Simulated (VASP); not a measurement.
# RbSrCO3F: molecular dynamics

How do the atoms of RbSrCO3F move at these temperatures? The start is a cell from a database of measured crystal structures.

Main program and level: VASP 6.6.1; LDA; plane waves and PAW (Sr_sv, Rb_pv, F, O, C).

### 1. The starting structure

The structure is hexagonal, space group P-6m2 (No. 187). Conventional cell: a = 5.300 Å, b = 5.300 Å, c = 4.790 Å, α = 90.00°, β = 90.00°, γ = 120.00°. Nearest to Sr lie 2 F at 2.40 Å and 6 O at 2.66 Å. Rb has 6 O at 2.97 Å and 3 F at 3.06 Å nearest. F has 2 Sr at 2.40 Å and 3 Rb at 3.06 Å nearest. Nearest to O lie 1 C at 1.30 Å and 2 Sr at 2.66 Å and 2 Rb at 2.97 Å. Nearest to C lie 3 O at 1.30 Å. Farther neighbours and most contacts between anions are not listed.

Structure file:

```cif
data_structure
_symmetry_space_group_name_H-M 'P 1'
_symmetry_Int_Tables_number 1
_cell_length_a 5.3000
_cell_length_b 5.3000
_cell_length_c 4.7900
_cell_angle_alpha 90.000
_cell_angle_beta 90.000
_cell_angle_gamma 120.000
_cell_volume 116.52
loop_
_atom_site_label
_atom_site_type_symbol
_atom_site_fract_x
_atom_site_fract_y
_atom_site_fract_z
_atom_site_occupancy
Sr1 Sr 0.33333 0.66667 0.50000 1
Rb2 Rb 0.00000 0.00000 0.00000 1
F3 F 0.33333 0.66667 0.00000 1
O4 O 0.38433 0.19217 0.50000 1
O5 O 0.80783 0.19217 0.50000 1
O6 O 0.80783 0.61567 0.50000 1
C7 C 0.66667 0.33333 0.50000 1
```

### 2. Relax the host

The later steps need the crystal at this functional's own lattice; a raised cutoff keeps the stress reliable while the cell changes.

The input, INCAR:

```
SYSTEM = RbSrCO3F
PREC = Accurate
ENCUT = 520
EDIFF = 1E-06
NELM = 120
ISMEAR = 0
SIGMA = 0.1
LREAL = .FALSE.
ALGO = Normal
GGA = CA
NBANDS = 30
LORBIT = 11
LWAVE = .FALSE.
LCHARG = .FALSE.
KPAR = 4
IBRION = 2
NSW = 40
ISIF = 3
EDIFFG = -0.02
POTIM = 0.4
```

The input, POSCAR:

```
RbSrCO3F
1.0
    5.3000000000      0.0000000000      0.0000000000
   -2.6500000000      4.5899346401      0.0000000000
    0.0000000000      0.0000000000      4.7900000000
Sr Rb F O C
1 1 1 3 1
Direct
    0.3333333333      0.6666666667      0.5000000000
    0.0000000000      0.0000000000      0.0000000000
    0.3333333333      0.6666666667      0.0000000000
    0.3843333334      0.1921666667      0.5000000000
    0.8078333333      0.1921666667      0.5000000000
    0.8078333333      0.6156666666      0.5000000000
    0.6666666667      0.3333333333      0.5000000000
```

The input, KPOINTS:

```
Automatic mesh
0
Gamma
4 4 4
0 0 0
```

PAW data sets: Sr_sv, Rb_pv, F, O and C (LDA family, release 64).

Command:

```
mpirun -np 4 vasp_std
```

The log of the run:

```text
[banner, memory and clock lines left out]
running    4 mpi-ranks, on    1 nodes
 distrk:  each k-point on    1 cores,    4 groups
 distr:  one band on    1 cores,    1 groups

 POSCAR found type information on POSCAR SrRbF O C
 POSCAR found :  5 types and       7 ions
 LDA part: xc-table for (Slater(with rela. corr.)+CA(PZ))
 , standard interpolation
 POSCAR, INCAR and KPOINTS ok, starting setup
 FFT: planning ... GRIDC
 FFT: planning ... GRID_SOFT
 FFT: planning ... GRID
 WAVECAR not read
 entering main loop
       N       E                     dE             d eps       ncg     rms          rms(c)
DAV:   1     0.327696907973E+03    0.32770E+03   -0.23405E+04   720   0.144E+03
DAV:   2    -0.293174261540E+02   -0.35701E+03   -0.34669E+03   926   0.340E+02
DAV:   3    -0.541114678398E+02   -0.24794E+02   -0.24708E+02  1072   0.915E+01
DAV:   4    -0.546128886173E+02   -0.50142E+00   -0.50056E+00  1120   0.105E+01
DAV:   6    -0.500140900221E+02    0.46139E+01   -0.18596E+01   812   0.266E+01    0.162E+01
DAV:   7    -0.498597541734E+02    0.15434E+00   -0.15437E+00   924   0.664E+00    0.850E+00
DAV:   8    -0.497358477927E+02    0.12391E+00   -0.34440E-01   886   0.369E+00    0.138E+00
DAV:   9    -0.497219879905E+02    0.13860E-01   -0.69295E-02   920   0.142E+00    0.406E-01
DAV:  10    -0.497226272136E+02   -0.63922E-03   -0.86234E-03   912   0.491E-01    0.238E-01
DAV:  11    -0.497227512666E+02   -0.12405E-03   -0.88590E-04   894   0.173E-01    0.740E-02
DAV:  12    -0.497229236732E+02   -0.17241E-03   -0.41401E-04   886   0.118E-01    0.234E-02
DAV:  13    -0.497229405295E+02   -0.16856E-04   -0.46567E-05  1008   0.346E-02    0.147E-02
DAV:  14    -0.497229421312E+02   -0.16017E-05   -0.28069E-06   794   0.942E-03    0.419E-03
DAV:  15    -0.497229426914E+02   -0.56020E-06   -0.48199E-07   636   0.397E-03
   1 F= -.49722943E+02 E0= -.49722943E+02  d E =-.497229E+02
 curvature:   0.00 expect dE= 0.000E+00 dE for cont linesearch  0.000E+00
 trial: gam= 0.00000 g(F)=  0.658E-02 g(S)=  0.101E+00 ort = 0.000E+00 (trialstep = 0.100E+01)
 search vector abs. value=  0.108E+00
 bond charge predicted
       N       E                     dE             d eps       ncg     rms          rms(c)
DAV:   1    -0.502078574909E+02   -0.48492E+00   -0.11928E+01   822   0.238E+01    0.643E+00
DAV:   2    -0.497871226987E+02    0.42073E+00   -0.19436E+00   810   0.812E+00    0.146E+00
DAV:   3    -0.497428271431E+02    0.44296E-01   -0.11274E-01   836   0.212E+00    0.749E-01
DAV:   4    -0.497318186174E+02    0.11009E-01   -0.36349E-02  1180   0.894E-01    0.647E-01
DAV:   5    -0.497321149376E+02   -0.29632E-03   -0.32695E-03  1200   0.242E-01    0.373E-01
DAV:   6    -0.497325496762E+02   -0.43474E-03   -0.15725E-03  1218   0.170E-01    0.886E-02
DAV:   7    -0.497325858836E+02   -0.36207E-04   -0.15227E-04  1144   0.598E-02    0.174E-02
DAV:   8    -0.497325853123E+02    0.57126E-06   -0.86866E-06   968   0.143E-02
   2 F= -.49732585E+02 E0= -.49732585E+02  d E =-.964262E-02
[...]
3 F= -.49753314E+02 E0= -.49753314E+02  d E =-.303717E-01
[...]
4 F= -.49789200E+02 E0= -.49789200E+02  d E =-.358858E-01
[...]
5 F= -.49791165E+02 E0= -.49791165E+02  d E =-.378510E-01
[...]
6 F= -.49791447E+02 E0= -.49791447E+02  d E =-.281787E-03
[...]
7 F= -.49791449E+02 E0= -.49791449E+02  d E =-.283651E-03
[...]
8 F= -.49791640E+02 E0= -.49791640E+02  d E =-.191201E-03
 trial-energy change:   -0.000191  1 .order   -0.000195   -0.000237   -0.000153
 step:   0.7943(harm=  0.7943)  dis= 0.00028  next Energy=   -49.791784 (dE=-0.335E-03)
 bond charge predicted
       N       E                     dE             d eps       ncg     rms          rms(c)
DAV:   1    -0.497926695573E+02   -0.10291E-02   -0.51878E-02   720   0.146E+00    0.190E-01
DAV:   2    -0.497920664500E+02    0.60311E-03   -0.79579E-04   878   0.180E-01    0.109E-01
DAV:   3    -0.497918129282E+02    0.25352E-03   -0.42588E-04   942   0.128E-01    0.331E-02
DAV:   4    -0.497918018915E+02    0.11037E-04   -0.57485E-05   952   0.444E-02    0.136E-02
DAV:   5    -0.497918012184E+02    0.67311E-06   -0.52217E-06   992   0.127E-02
   9 F= -.49791801E+02 E0= -.49791801E+02  d E =-.352220E-03
 curvature:  -0.98 expect dE=-0.131E-03 dE for cont linesearch -0.159E-05
 trial: gam= 0.02827 g(F)=  0.295E-04 g(S)=  0.104E-03 ort = 0.581E-04 (trialstep = 0.384E+00)
 search vector abs. value=  0.139E-03
 reached required accuracy - stopping structural energy minimisation
```

Wall time 91 s (4 MPI ranks of AMD EPYC 7R43, shared host); peak memory 0.81 GiB; 6 min of CPU time.

The logs omit lines about the potential files and the build; timing stands in the text.

From OUTCAR (step 2):

```text
ion  position               nearest neighbor table
   1  0.333  0.667  0.500-   3 2.40   3 2.40   6 2.66   4 2.66   5 2.66   5 2.66   6 2.66   4 2.66
                             7 3.06   7 3.06   7 3.06   2 3.89   2 3.89   2 3.89   2 3.89   2 3.89
   2  0.000  0.000  0.000-   5 2.97   5 2.97   4 2.97   4 2.97   6 2.97   6 2.97   3 3.06   3 3.06
                             3 3.06   7 3.89   1 3.89   7 3.89   1 3.89   7 3.89   1 3.89   7 3.89
   3  0.333  0.667  0.000-   1 2.40   1 2.40   2 3.06   2 3.06   2 3.06
   4  0.384  0.192  0.500-   7 1.30   1 2.66   1 2.66   2 2.97   2 2.97
   5  0.808  0.192  0.500-   7 1.30   1 2.66   1 2.66   2 2.97   2 2.97
   6  0.808  0.616  0.500-   7 1.30   1 2.66   1 2.66   2 2.97   2 2.97
   7  0.667  0.333  0.500-   5 1.30   4 1.30   6 1.30   1 3.06   1 3.06   1 3.06   2 3.89   2 3.89
                             2 3.89   2 3.89   2 3.89   2 3.89

  LATTYP: Found a hexagonal cell.
 ALAT       =     5.3000000000
 C/A-ratio  =     0.9037735849

 Subroutine GETGRP returns: Found 12 space group operations
 (whereof 12 operations were pure point group operations)

The static configuration has the point symmetry D_3h.

 Found     12 irreducible k-points:

   k-points           NKPTS =     12   k-points in BZ     NKDIM =     12   number of bands    NBANDS=     30

   dimension x,y,z NGX =    40 NGY =   40 NGZ =   36
   dimension x,y,z NGXF=    80 NGYF=   80 NGZF=   72

   ENCUT  =  520.0 eV  38.22 Ry    6.18 a.u.   9.85  9.85  8.91*2*pi/ulx,y,z

   NELECT =      46.0000    total number of electrons

 k-points in reciprocal lattice and weights: Automatic mesh
   0.00000000  0.00000000  0.00000000       0.016
   0.25000000  0.00000000  0.00000000       0.094
   0.50000000  0.00000000  0.00000000       0.047
   0.25000000  0.25000000  0.00000000       0.094
   0.00000000  0.00000000  0.25000000       0.031
   0.25000000  0.00000000  0.25000000       0.188
   0.50000000  0.00000000  0.25000000       0.094
   0.25000000  0.25000000  0.25000000       0.188
   0.00000000  0.00000000  0.50000000       0.016
   0.25000000  0.00000000  0.50000000       0.094
   0.50000000  0.00000000  0.50000000       0.047
   0.25000000  0.25000000  0.50000000       0.094

 average (electrostatic) potential at core
       1 -38.3193       2 -13.6572       3 -78.0417       4 -75.8181       5 -75.8181
       6 -75.8181       7 -61.3650

 E-fermi :  -0.2968

 k-point     1 :       0.0000    0.0000    0.0000
  band No.  band energies     occupation
    ...
     19      -2.2881      2.00000
     20      -2.2881      2.00000
     21      -2.1192      2.00000
     22      -2.1192      2.00000
     23      -0.7915      2.00000
     24       3.2502      0.00000
     25       5.1296      0.00000
     26       5.7526      0.00000
     27       5.7526      0.00000
     28       7.3673      0.00000
    ...

 k-point     2 :       0.2500    0.0000    0.0000
  band No.  band energies     occupation
    ...
     19      -2.7057      2.00000
     20      -2.3201      2.00000
     21      -2.2293      2.00000
     22      -2.2127      2.00000
     23      -1.0970      2.00000
     24       3.9602      0.00000
     25       4.9770      0.00000
     26       5.9290      0.00000
     27       6.3206      0.00000
     28       6.6923      0.00000
    ...

 k-point     3 :       0.5000    0.0000    0.0000
  band No.  band energies     occupation
    ...
     19      -3.0795      2.00000
     20      -2.3516      2.00000
     21      -2.3364      2.00000
     22      -2.1256      2.00000
     23      -1.3722      2.00000
     24       4.7839      0.00000
     25       4.8151      0.00000
     26       6.1110      0.00000
     27       6.2586      0.00000
     28       7.1085      0.00000
    ...

  Total       -0.0896376     -0.0896376     -0.0533892      0.0000000      0.0000000      0.0000000
  in kB       -1.3060465     -1.3060465     -0.7778962      0.0000000      0.0000000      0.0000000
  external PRESSURE =      -1.1299964 kB  Pullay stress =       0.0000000 kB

  energy-cutoff  :      520.00
  volume of cell :      109.96
      direct lattice vectors                 reciprocal lattice vectors
     5.197923017 -0.000000000  0.000000000     0.192384534  0.111073263 -0.000000000
    -2.598961509  4.501533380  0.000000000     0.000000000  0.222146526 -0.000000000
    -0.000000000  0.000000000  4.699501429    -0.000000000 -0.000000000  0.212788530

 POSITION                                       TOTAL-FORCE (eV/Angst)
 -----------------------------------------------------------------------------------
     -0.00000      3.00102      2.34975         0.000000      0.000000      0.000000
      0.00000      0.00000      0.00000         0.000000      0.000000      0.000000
     -0.00000      3.00102      0.00000         0.000000      0.000000      0.000000
      1.48245      0.85589      2.34975        -0.013812     -0.007975     -0.000000
      3.71547      0.85589      2.34975         0.013812     -0.007975      0.000000
      2.59896      2.78975      2.34975         0.000000      0.015949      0.000000
      2.59896      1.50051      2.34975         0.000000      0.000000      0.000000
 -----------------------------------------------------------------------------------
    total drift:                               -0.000003      0.000001      0.000000

  FREE ENERGIE OF THE ION-ELECTRON SYSTEM (eV)
  ---------------------------------------------------
  free  energy   TOTEN  =       -49.7918012184 eV

  energy  without entropy=      -49.7918012184  energy(sigma->0) =      -49.79180122

 reached required accuracy - stopping structural energy minimisation

 total charge
# of ion       s       p       d       tot
------------------------------------------
    1        2.006   5.809   0.232   8.046
    2        0.060   6.042   0.088   6.190
    3        1.724   4.345   0.000   6.068
    4        1.557   3.578   0.000   5.135
    5        1.557   3.578   0.000   5.135
    6        1.557   3.578   0.000   5.135
    7        0.851   1.730   0.000   2.581
--------------------------------------------------
tot          9.311  28.659   0.319  38.290

[... 3 further parts left out ...]
```

The gap is read on the k-mesh alone, so it is an upper bound where the band edges lie off the mesh. The run keeps the 12 symmetry operations of its start, so it cannot find a distortion of lower symmetry.

The steps of the relaxation:

```
step  energy less that of the first step (eV)  largest force (eV/Å)  pressure (GPa)  volume (Å³)
   1                                   0.0000                0.2385           -3.39       116.52
   2                                  -0.0096                1.6034            1.53       111.84
   3                                  -0.0304                0.7371           -0.79       113.92
   4                                  -0.0663                0.2048           -0.14       110.65
   5                                  -0.0682                0.0508            0.09       109.71
   6                                  -0.0685                0.0318           -0.13       109.88
   7                                  -0.0685                0.0407           -0.16       109.90
   8                                  -0.0687                0.0206           -0.14       109.92
   9                                  -0.0689                0.0159           -0.11       109.96
```

| conventional cell, symmetrised | before | after | change |
| --- | --- | --- | --- |
| a (Å) | 5.300 | 5.198 | -1.9 % |
| b (Å) | 5.300 | 5.198 | -1.9 % |
| c (Å) | 4.790 | 4.700 | -1.9 % |
| volume (Å³/atom) | 16.65 | 15.71 | -5.6 % |

The atoms that moved most (Å, as changes of fractional coordinates times the final cell):

| atom | dx | dy | dz | length |
| --- | --- | --- | --- | --- |
| O5 | 0.016 | -0.009 | 0.000 | 0.018 |
| O4 | -0.016 | -0.009 | 0.000 | 0.018 |
| O6 | 0.000 | 0.018 | 0.000 | 0.018 |

Final coordinates:

```cif
data_structure
_symmetry_space_group_name_H-M 'P 1'
_symmetry_Int_Tables_number 1
_cell_length_a 5.1979
_cell_length_b 5.1979
_cell_length_c 4.6995
_cell_angle_alpha 90.000
_cell_angle_beta 90.000
_cell_angle_gamma 120.000
_cell_volume 109.96
loop_
_atom_site_label
_atom_site_type_symbol
_atom_site_fract_x
_atom_site_fract_y
_atom_site_fract_z
_atom_site_occupancy
Sr1 Sr 0.33333 0.66667 0.50000 1
Rb2 Rb 0.00000 0.00000 0.00000 1
F3 F 0.33333 0.66667 0.00000 1
O4 O 0.38027 0.19013 0.50000 1
O5 O 0.80987 0.19013 0.50000 1
O6 O 0.80987 0.61973 0.50000 1
C7 C 0.66667 0.33333 0.50000 1
```

A gap read on the k-mesh alone can miss the band edges.

Numbers from this step:

```
electronic cycles                               : 68
electrons                                       : 46
free energy (TOTEN)                             : -49.79 eV
Fermi energy                                    : -0.2968 eV
labelled metallic, from the levels on this mesh : no
gap on the k-mesh                               : 4.039 eV
least direct gap on the k-mesh                  : 4.042 eV
```

The run ended after 9 ionic steps, 0.069 eV below its first step, once forces and stress met EDIFFG = -0.02.

(Continued in part 2 of 4.)

[Lines on the potential files, build, host, timing and source positions are cut from VASP's logs without a mark.]

[Logs are printed without paths, hosts, clocks, repeated set-up lines and the standing remarks that a program may print on its own settings, such as how far it seeks lower states.]

[Hosts, paths, dates, database ids (printed as entryN), source tags and the programs' standing remarks are cut or masked in the printed files.]

[Runs that stopped without an error message from VASP are left out.]
